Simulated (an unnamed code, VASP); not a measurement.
# Cross-check of AlRu between VASP and the unnamed code, part 2 of 2

Wanted: the spread between two codes on one cell, functional and k mesh. The structure shown is the end of the unnamed-code relaxation below.

VASP 6.6.1 and the unnamed code.

So far. Step 3 (VASP: single point, PBEsol, pair 1): The run ends at a pressure of 1.76 GPa.

### Step 6. VASP: single point, PBEsol, pair 2

Level of this step: PBEsol; plane waves and PAW (Al, Ru_pv) (VASP).

The same cell, functional, mesh and smearing now go to VASP, with its own data sets.

Input file INCAR:

```
SYSTEM = AlRu
PREC = Accurate
ENCUT = 500
EDIFF = 1E-06
NELM = 120
ISMEAR = 1
SIGMA = 0.2
LREAL = .FALSE.
ALGO = Normal
GGA = PS
NBANDS = 14
LASPH = .TRUE.
LORBIT = 11
LWAVE = .FALSE.
LCHARG = .FALSE.
ISIF = 2
GGA_COMPAT = .FALSE.
KPAR = 2
```

Input file POSCAR:

```
AlRu
1.0
    3.0059456428      0.0000000000      0.0000000000
    0.0000000000      3.0059456428      0.0000000000
    0.0000000000      0.0000000000      2.8867262547
Al Ru
1 1
Direct
    0.0000000000      0.0000000000      0.0000000000
    0.5000000000      0.5000000000      0.5000000000
```

Input file KPOINTS:

```
Automatic mesh
0
Gamma
16 16 16
0 0 0
```

The projector-augmented-wave data sets are Al and Ru_pv (PBE family, release 64).

The run is started by

```sh
$ mpirun -np 2 vasp_std
```

Numbers of over 12 decimals in the logs are rounded to 6 here.

The log of the run:

```text
[banner, memory and clock lines left out]
running    2 mpi-ranks, on    1 nodes
[...]
[... a notice as in an earlier step ...]

 LDA part: xc-table for (Slater+PW92), standard interpolation
 POSCAR, INCAR and KPOINTS ok, starting setup
[...]
entering main loop
       N       E                     dE             d eps       ncg     rms          rms(c)
DAV:   1     0.110367340521E+03    0.11037E+03   -0.92474E+03 11754   0.110E+03
DAV:   2    -0.144293739050E+02   -0.12480E+03   -0.11918E+03 12774   0.314E+02
DAV:   3    -0.162826302868E+02   -0.18533E+01   -0.18427E+01 13794   0.404E+01
DAV:   4    -0.162977519079E+02   -0.15122E-01   -0.15119E-01 14380   0.370E+00
[...]
DAV:  10    -0.154989194159E+02    0.10295E-04   -0.38680E-05 14178   0.703E-02    0.164E-02
DAV:  11    -0.154989173439E+02    0.20720E-05   -0.55787E-06 14406   0.276E-02    0.797E-03
DAV:  12    -0.154989170623E+02    0.28161E-06   -0.13372E-07 10012   0.381E-03
   1 F= -.15498917E+02 E0= -.15498509E+02  d E =-.122533E-02
```

OUTCAR, selected parts (step 6):

```text
  Total        0.0189285      0.0189285      1.2649650      0.0000000      0.0000000      0.0000000
  in kB        1.1626781      1.1626781     77.7000377      0.0000000      0.0000000      0.0000000
  external PRESSURE =      26.6751313 kB  Pullay stress =       0.0000000 kB

 POSITION                                       TOTAL-FORCE (eV/Angst)
 -----------------------------------------------------------------------------------
      0.00000      0.00000      0.00000         0.000000      0.000000      0.000000
      1.50297      1.50297      1.44336         0.000000      0.000000      0.000000
 -----------------------------------------------------------------------------------
    total drift:                                0.000000     -0.000000     -0.000000

  FREE ENERGIE OF THE ION-ELECTRON SYSTEM (eV)
  ---------------------------------------------------
  free  energy   TOTEN  =       -15.4989170623 eV

  energy  without entropy=      -15.4976917353  energy(sigma->0) =      -15.49850862

[... 1 part as in an earlier step ...]

[... 2 further parts left out ...]
[key lines of the parts left out:]
E-fermi :  10.9951
```

The run ends at a pressure of 2.67 GPa.

### Step 7. Side by side

What differs besides the data sets and the points named for the pairs above, as far as they apply: the data sets hold 19 valence electrons in the unnamed code (on its PAW soft_1 files) and 17 in VASP. Total energies have different zeros and are not compared.

Both answers:

| quantity | unnamed code | VASP | difference |
| --- | --- | --- | --- |
| pressure (GPa) | 2.54 | 2.67 | -0.13 |

### Step 8. The unnamed code: relaxation, PBEsol

This run makes the geometry at which the two programs are then compared. The cell compared in this pair holds 25.99 Å³, against 26.08 Å³ for the pair before.

The structure compared here is the end of the unnamed-code relaxation.

Input file input.yaml:

```yaml
crystal:
  lattice:
    - [3.0059456428, 0.0, 0.0]
    - [0.0, 3.0059456428, 0.0]
    - [0.0, 0.0, 2.8569661902]
  atoms:
    - { symbol: Al, position: [0.0, 0.0, 0.0] }
    - { symbol: Ru, position: [0.5, 0.5, 0.5] }
kpoints:
  mp_grid: { grid: [16, 16, 16] }
hamiltonian:
  xc: pbesol
  pseudopotentials: { kind: paw, paw: { folder: soft_1 }, xc_functional: pbe }
scf:
  occupations: { method: methfessel_paxton, width: 0.2 }
output:
  forces: true
  stress: true
  eigenvalues: true
relax:
  adjacent_minimum: "off"
  f_tol: 0.001
  max_steps: 60
  cell: { stress_tol: 0.01, fix: [c, angles] }
```

The run is started by

```sh
$ dft run input.yaml --threads 4 --pin off --max-ram 10240MiB --backend cpu --events-out ev --progress --plain --runs-dir out
```

The log of the run:

```text
[...]
Crystal: 2 atoms, lattice volume = 25.815 Å³
Basis set: ecut = 420 eV, 489 PW (Γ), exchange–correlation on 48×48×40 points (8 copies of the dense FFT grid, shifted against one another)
Bands: 14, of which v1, the nominal top of the filled ones, is band 10 counted from 1 (9 counted from 0)
Symmetry: 16 space group operations
[...]
k-points: 405 of 4096
[...]
k-point 404: bands = [... 6 lower, 11.7471, 17.9717, 18.3643, 19.2609, 20.5203, 20.5203, 20.8869, 24.7876]
--- Relaxed structure (3 steps of the walk, 3 accepted, 1 SCFs on fresh bases) ---
[...]
cell:  # Å, volume = 25.9927 Å³
    - [3.016291, 0, 0.0]
    - [0, 3.016291, 0.0]
    - [0.0, 0.0, 2.8569661902]
  atoms:
    - { symbol: Al, position: [0, 0, 0.0] }
    - { symbol: Ru, position: [0.5, 0.5, 0.5] }
[key lines of the parts left out:]
SCF converged after 5 iterations
Free energy (F): -6342.315802 eV
Fermi energy:    16.496428 eV
P = ⅓ Tr σ = 3.5154 GPa (35.154 kbar)
```

Wall time 6.2 s (4 threads of Intel Xeon Platinum 8488C (Sapphire Rapids), shared host); peak memory 0.48 GiB.

### Step 9. VASP: single point, PBEsol, pair 3

The same cell, functional, mesh and smearing now go to VASP, with its own data sets.

INCAR is that of step 6.

Input file POSCAR:

```
AlRu
1.0
    3.0162905241      0.0000000000      0.0000000000
    0.0000000000      3.0162905241      0.0000000000
    0.0000000000      0.0000000000      2.8569661902
Al Ru
1 1
Direct
    0.0000000000      0.0000000000      0.0000000000
    0.5000000000      0.5000000000      0.5000000000
```

KPOINTS is that of step 6.

The run is started by

```sh
$ mpirun -np 2 vasp_std
```

The log of the run:

```text
[... set-up lines as in an earlier step ...]
 entering main loop
       N       E                     dE             d eps       ncg     rms          rms(c)
DAV:   1     0.112087235855E+03    0.11209E+03   -0.91944E+03 11714   0.110E+03
DAV:   2    -0.144038004928E+02   -0.12649E+03   -0.12090E+03 12690   0.316E+02
DAV:   3    -0.162662193677E+02   -0.18624E+01   -0.18527E+01 13892   0.406E+01
DAV:   4    -0.162817703365E+02   -0.15551E-01   -0.15548E-01 14382   0.373E+00
[...]
DAV:  10    -0.154835016516E+02    0.10817E-04   -0.40265E-05 14226   0.712E-02    0.157E-02
DAV:  11    -0.154834994780E+02    0.21736E-05   -0.62193E-06 14292   0.286E-02    0.881E-03
DAV:  12    -0.154834992304E+02    0.24756E-06   -0.16937E-07 10032   0.444E-03
   1 F= -.15483499E+02 E0= -.15483145E+02  d E =-.106250E-02
```

Parts of OUTCAR (step 9):

```text
  Total        0.0196820      0.0196820      1.7358925      0.0000000     -0.0000000      0.0000000
  in kB        1.2131891      1.2131891    106.9995569      0.0000000     -0.0000000      0.0000000
  external PRESSURE =      36.4753117 kB  Pullay stress =       0.0000000 kB

 POSITION                                       TOTAL-FORCE (eV/Angst)
 -----------------------------------------------------------------------------------
      0.00000      0.00000      0.00000         0.000000      0.000000      0.000000
      1.50815      1.50815      1.42848         0.000000      0.000000      0.000000
 -----------------------------------------------------------------------------------
    total drift:                                0.000000     -0.000000     -0.000000

  FREE ENERGIE OF THE ION-ELECTRON SYSTEM (eV)
  ---------------------------------------------------
  free  energy   TOTEN  =       -15.4834992304 eV

  energy  without entropy=      -15.4824367348  energy(sigma->0) =      -15.48314507

[... 1 part as in an earlier step ...]

[... 2 further parts left out ...]
[key lines of the parts left out:]
E-fermi :  11.0553
```

The run ends at a pressure of 3.65 GPa.

### Step 10. Comparison

What differs besides the data sets and the points named for the pairs above, as far as they apply: the data sets hold 19 valence electrons in the unnamed code (on its PAW soft_1 files) and 17 in VASP. Total energies have different zeros and are not compared.

Compared:

```csv
quantity,unnamed code,VASP,difference
pressure (GPa),3.52,3.65,-0.13
```

### Step 11. Results

```json
{"difference in pressure (single point, PBEsol, pair 1)": "-0.12 GPa", "difference in pressure (single point, PBEsol, pair 2)": "-0.13 GPa", "difference in pressure (single point, PBEsol, pair 3)": "-0.13 GPa"}
```

What this shows: The difference in pressure is -0.13 GPa (single point, PBEsol, pair 3), within the 1 GPa picked in this series as the mark of a large difference. The data sets hold unlike numbers of valence electrons (19 in the unnamed code and 17 in VASP), so part of the differences may come from the potentials. 5 further pairs of this series are not shown here. How closely two codes agree says nothing of how well the functional describes the real material.

[Lines on the potential files, build, host, timing and source positions are cut from VASP's logs without a mark.]

[Logs are printed without paths, hosts, clocks, repeated set-up lines and the standing remarks that a program may print on its own settings, such as how far it seeks lower states.]

[Hosts, paths, dates, database ids (printed as entryN), source tags and the programs' standing remarks are cut or masked in the printed files.]

[VASP runs that did not converge can be left out without a line of their own.]
